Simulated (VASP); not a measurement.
# RbBH4 (F-43m) in VASP: a series of runs, part 2 of 2

VASP 6.6.1. Earlier steps stand in the parts before.

### 3 Relaxation of cell and atoms, PBEsol

This run uses another cell than the first one, of 13.73 Å³/atom.

INCAR

```
PREC = Accurate
ENCUT = 600
EDIFF = 1E-6
ISMEAR = 0
SIGMA = 0.01
LREAL = F
LASPH = T
NELM = 100
ALGO = Normal
ISIF = 3
LWAVE = F
LCHARG = F
GGA = PS
IBRION = 2
NSW = 80
EDIFFG = -0.02
```

KPOINTS

```
regular mesh
0
Gamma
  6 6 6
```

POSCAR

```
RbBH4
1.0
    4.8836190000      0.0000000000      0.0000000000
    2.4418095000      4.2293381164      0.0000000000
    2.4418095000      1.4097793721      3.9874582161
Rb B H
1 1 4
Direct
    0.0000000000      0.0000000000      0.0000000000
    0.5000000000      0.5000000000      0.5000000000
    0.6024200000      0.6024200000      0.6024200000
    0.1927500000      0.6024200000      0.6024200000
    0.6024200000      0.6024200000      0.1927500000
    0.6024200000      0.1927500000      0.6024200000
```

Potentials or basis: VASP PAW PBE potentials, release 64 (Rb_sv, B, H).

Launch:

```bash
> cat potpaw_PBE.64/Rb_sv/POTCAR potpaw_PBE.64/B/POTCAR potpaw_PBE.64/H/POTCAR > POTCAR
> mpirun -np 1 vasp_std > vasp.out
```

It took 4.5 min on 1 thread of Intel Xeon 8259CL, shared host; peak memory 0.25 GiB.

It converged, with:

* Free energy: -23.4860 eV
* Relaxed volume: 13.58 Å³/atom
* Relaxed cell: a = 4.866 Å, b = 4.866 Å, c = 4.866 Å, α = 60.00°, β = 60.00°, γ = 60.00°
* Space group after relaxing (to 0.1 Å): F-43m (No. 216)
* Energy gained by relaxing: 0.9 meV/atom
* Ionic steps: 5
* Pressure after relaxing: -0.1 GPa
* Largest force after relaxing: 0.009 eV/Å
* Band gap on the k mesh: 5.85 eV (least direct gap 5.96 eV)

Forces in eV/Å, atoms in the order of the input:
```
Rb   0.000  0.000  0.000
B    0.005  0.003  0.002
H    0.003  0.002  0.001
H   -0.007  0.004  0.003
H    0.000  0.000 -0.009
H    0.000 -0.008  0.003
```

Step by step:
```
step  energy change (eV)  largest force (eV/Å)  pressure (GPa)  volume (Å³)
   1              0.0000                0.2065            0.30        82.36
   2             -0.0036                0.0171           -0.40        82.66
   3             -0.0037                0.0150           -0.31        82.62
   4             -0.0043                0.0129           -0.27        82.34
   5             -0.0056                0.0090           -0.15        81.49
```

Final structure:
```
Rb B H
1.0
     4.86638    0.00005    0.00003
     2.43323    4.21438    0.00003
     2.43323    1.40483    3.97335
Rb B H
1 1 4
Direct
  0.00000 0.00000 0.00000
  0.49999 0.49999 0.49999
  0.60361 0.60361 0.60361
  0.18921 0.60360 0.60360
  0.60360 0.60360 0.18921
  0.60360 0.18921 0.60360
```

Levels at points of the mesh, in eV from the valence-band top:
| k point | band 6 | band 7 | band 8 | band 9 | band 10 | band 11 |
| --- | --- | --- | --- | --- | --- | --- |
| (0.00, 0.00, 0.00) | 0.00 | 0.00 | 0.00 | 6.18 | 7.47 | 7.47 |
| (0.50, 0.00, 0.00) | -1.15 | -0.27 | -0.27 | 7.16 | 8.37 | 9.67 |
| (0.50, 0.50, 0.50) | -1.15 | -0.27 | -0.27 | 7.16 | 8.37 | 9.68 |
| (0.50, 0.50, 0.00) | -0.78 | -0.11 | -0.11 | 5.85 | 8.27 | 9.78 |

Caveat: the PAW data sets were made with another functional, which shifts forces and pressure a little. A k mesh can miss the band edges.

### 4 Relaxation of cell and atoms, PBEsol+D3(BJ)

This run uses another cell than the first one, of 13.73 Å³/atom.

INCAR

```
SYSTEM = RbBH4
PREC = Accurate ; ENCUT = 600
EDIFF = 1E-7 ; ISMEAR = 0
SIGMA = 0.01 ; LREAL = .False.
LASPH = .True. ; NELM = 100
ALGO = Normal ; ISIF = 3
LWAVE = .False. ; LCHARG = .False.
GGA = PS ; IVDW = 12
IBRION = 2 ; NSW = 80
EDIFFG = -0.02
```

KPOINTS

```
Automatic mesh
0
Gamma
  6 6 6
  0 0 0
```

POSCAR is that of step 3.

Launch:

```bash
> cat potpaw_PBE.64/Rb_sv/POTCAR potpaw_PBE.64/B/POTCAR potpaw_PBE.64/H/POTCAR > POTCAR
> mpirun -np 1 vasp_std > vasp.out
```

It took 8.9 min on 1 thread of Intel Xeon 8259CL, shared host; peak memory 0.26 GiB.

Results (log left out):

* Free energy: -23.9295 eV
* Relaxed volume: 12.65 Å³/atom
* Relaxed cell: a = 4.752 Å, b = 4.752 Å, c = 4.752 Å, α = 60.00°, β = 60.00°, γ = 60.00°
* Space group after relaxing (to 0.1 Å): F-43m (No. 216)
* Energy gained by relaxing: 4.8 meV/atom
* Ionic steps: 8
* Pressure after relaxing: 0.0 GPa
* Largest force after relaxing: 0.020 eV/Å
* Band gap on the k mesh: 5.75 eV (least direct gap 5.85 eV)
* Dispersion energy per atom: -0.076 eV

Forces on the atoms (eV/Å):
```
Rb   0.000  0.000  0.000
B    0.008  0.004  0.003
H   -0.016 -0.009 -0.007
H    0.009 -0.005 -0.004
H    0.000  0.000  0.011
H    0.000  0.011 -0.004
```

The path:
```csv
step,energy change (eV),largest force (eV/Å),pressure (GPa),volume (Å³)
1,0.0000,0.2069,-0.53,82.36
2,-0.0076,0.0589,-0.89,81.82
3,-0.0107,0.1106,-1.30,81.19
4,-0.0157,0.0962,-1.13,80.36
5,-0.0261,0.0567,-0.57,77.88
6,-0.0227,0.0399,0.83,73.08
7,-0.0290,0.0216,-0.06,76.00
8,-0.0290,0.0199,-0.04,75.90
```

Final structure:
```
CELL_PARAMETERS angstrom
4.75248 0.00008 0.00006
2.37631 4.11573 0.00006
2.37631 1.37196 3.88033
ATOMIC_POSITIONS crystal
Rb 0.00000 0.00000 0.00000
B 0.49999 0.49999 0.49999
H 0.60597 0.60597 0.60597
H 0.18215 0.60595 0.60595
H 0.60595 0.60595 0.18215
H 0.60595 0.18215 0.60595
```

Levels at points of the mesh, in eV from the valence-band top:
```
           k point  band 5  band 6  band 7  band 8  band 9  band 10  band 11  band 12
(0.00, 0.00, 0.00)   -5.86    0.00    0.00    0.00    6.44     7.45     7.45     7.45
(0.50, 0.00, 0.00)   -4.85   -1.31   -0.32   -0.32    7.25     8.60     9.82     9.82
(0.50, 0.50, 0.50)   -4.85   -1.31   -0.32   -0.32    7.25     8.60     9.82     9.82
(0.50, 0.50, 0.00)   -5.39   -0.84   -0.10   -0.10    5.75     8.59    10.12    10.42
```

Caveat: the PAW data sets were made with another functional, which shifts forces and pressure a little. A k mesh can miss the band edges.

### 5 Relaxation of cell and atoms, BLYP+D3(BJ)

This run uses another cell than the first one, of 13.73 Å³/atom.

INCAR

```
  PREC = Accurate
  ENCUT = 600
  EDIFF = 1E-7
  ISMEAR = 0
  SIGMA = 0.01
  LREAL = False
  LASPH = True
  NELM = 60
  ALGO = Normal
  ISIF = 3
  LWAVE = False
  LCHARG = False
  GGA = B5
  ALDAX = 1.0
  AGGAX = 1.0
  AGGAC = 1.0
  ALDAC = 0.0
  IVDW = 12
  VDW_S6 = 1.0
  VDW_S8 = 2.6996
  VDW_A1 = 0.4298
  VDW_A2 = 4.2359
  IBRION = 2
  NSW = 80
  EDIFFG = -0.02
```

KPOINTS

```
regular mesh
0
Gamma
  6 6 6
```

POSCAR is that of step 4.

Launch:

```bash
> cat potpaw_PBE.64/Rb_sv/POTCAR potpaw_PBE.64/B/POTCAR potpaw_PBE.64/H/POTCAR > POTCAR
> mpirun -np 1 vasp_std > vasp.out
```

It took 8.1 min on 1 thread of Intel Xeon 8259CL, shared host; peak memory 0.25 GiB.

The run converged. Its results:

```
Free energy                           : -24.0454 eV
Relaxed volume                        : 13.48 Å³/atom
Relaxed cell                          : a = 4.854 Å, b = 4.854 Å, c = 4.854 Å, α = 60.00°, β = 60.00°, γ = 60.00°
Space group after relaxing (to 0.1 Å) : F-43m (No. 216)
Energy gained by relaxing             : 0.4 meV/atom
Ionic steps                           : 5
Pressure after relaxing               : -0.1 GPa
Largest force after relaxing          : 0.015 eV/Å
Band gap on the k mesh                : 6.18 eV (least direct gap 6.28 eV)
Dispersion energy per atom            : -0.181 eV
```

Forces in eV/Å, atoms in the order of the input:
```
Rb   0.000  0.000  0.000
B    0.005  0.003  0.002
H    0.008  0.005  0.003
H   -0.012  0.007  0.005
H    0.000  0.000 -0.015
H    0.000 -0.014  0.005
```

The path:
```tsv
step	energy change (eV)	largest force (eV/Å)	pressure (GPa)	volume (Å³)
1	0.0000	0.0742	-0.57	82.36
2	-0.0014	0.0514	-0.12	81.78
3	-0.0014	0.0405	-0.16	81.83
4	-0.0018	0.0336	-0.13	81.59
5	-0.0026	0.0151	-0.05	80.87
```

Final structure:
```yaml
crystal:
  lattice:
    - [4.85405, 0.00004, 0.00003]
    - [2.42706, 4.20371, 0.00003]
    - [2.42706, 1.40127, 3.96329]
  atoms:
    - { symbol: Rb, position: [0.00000, 0.00000, 0.00000] }
    - { symbol: B, position: [0.49999, 0.49999, 0.49999] }
    - { symbol: H, position: [0.60262, 0.60262, 0.60262] }
    - { symbol: H, position: [0.19219, 0.60261, 0.60261] }
    - { symbol: H, position: [0.60261, 0.60261, 0.19219] }
    - { symbol: H, position: [0.60261, 0.19219, 0.60261] }
```

Levels at points of the mesh, in eV from the valence-band top:
| k point | band 4 | band 5 | band 6 | band 7 | band 8 | band 9 | band 10 | band 11 | band 12 |
| --- | --- | --- | --- | --- | --- | --- | --- | --- | --- |
| (0.00, 0.00, 0.00) | -7.58 | -5.63 | 0.00 | 0.00 | 0.00 | 6.57 | 7.78 | 7.78 | 7.78 |
| (0.50, 0.00, 0.00) | -7.59 | -4.86 | -1.06 | -0.25 | -0.25 | 7.54 | 8.66 | 9.96 | 9.96 |
| (0.50, 0.50, 0.50) | -7.59 | -4.86 | -1.06 | -0.25 | -0.25 | 7.54 | 8.66 | 9.96 | 9.96 |
| (0.50, 0.50, 0.00) | -7.66 | -5.25 | -0.71 | -0.09 | -0.09 | 6.18 | 8.63 | 10.15 | 10.51 |

Caveat: the PAW data sets were made with another functional, which shifts forces and pressure a little.

### 6 Overview

| task | level | cell | cutoff (eV) | gap on the mesh (eV) | pressure (GPa) | relaxed volume (Å³/atom) | largest force (eV/Å) |
| --- | --- | --- | --- | --- | --- | --- | --- |
| single point | BLYP+D3(BJ) | a = 4.845 Å, angles 60.0°, 6 atoms, atomic positions A | 520 | 6.18 | 0.0 | - | 0.02 |
| relaxation of cell and atoms | PBEsol | relaxed from a = 4.884 Å, angles 60.0°, 6 atoms, atomic positions B | 600 | 5.85 | -0.1 | 13.58 | 0.01 |
| relaxation of cell and atoms | PBEsol+D3(BJ) | relaxed from a = 4.884 Å, angles 60.0°, 6 atoms, atomic positions B | 600 | 5.75 | 0.0 | 12.65 | 0.02 |
| relaxation of cell and atoms | BLYP+D3(BJ) | relaxed from a = 4.884 Å, angles 60.0°, 6 atoms, atomic positions B | 600 | 6.18 | -0.1 | 13.48 | 0.02 |

Alike in all rows: potentials or basis VASP PAW PBE potentials, release 64 (Rb_sv, B, H); no spin polarisation; k mesh 6 × 6 × 6; smearing gaussian 0.01 eV.

Caveats: the PAW data sets were made with another functional, which shifts forces and pressure a little.

Total energies depend on the potentials used, so only differences within one code and one set of settings carry meaning.
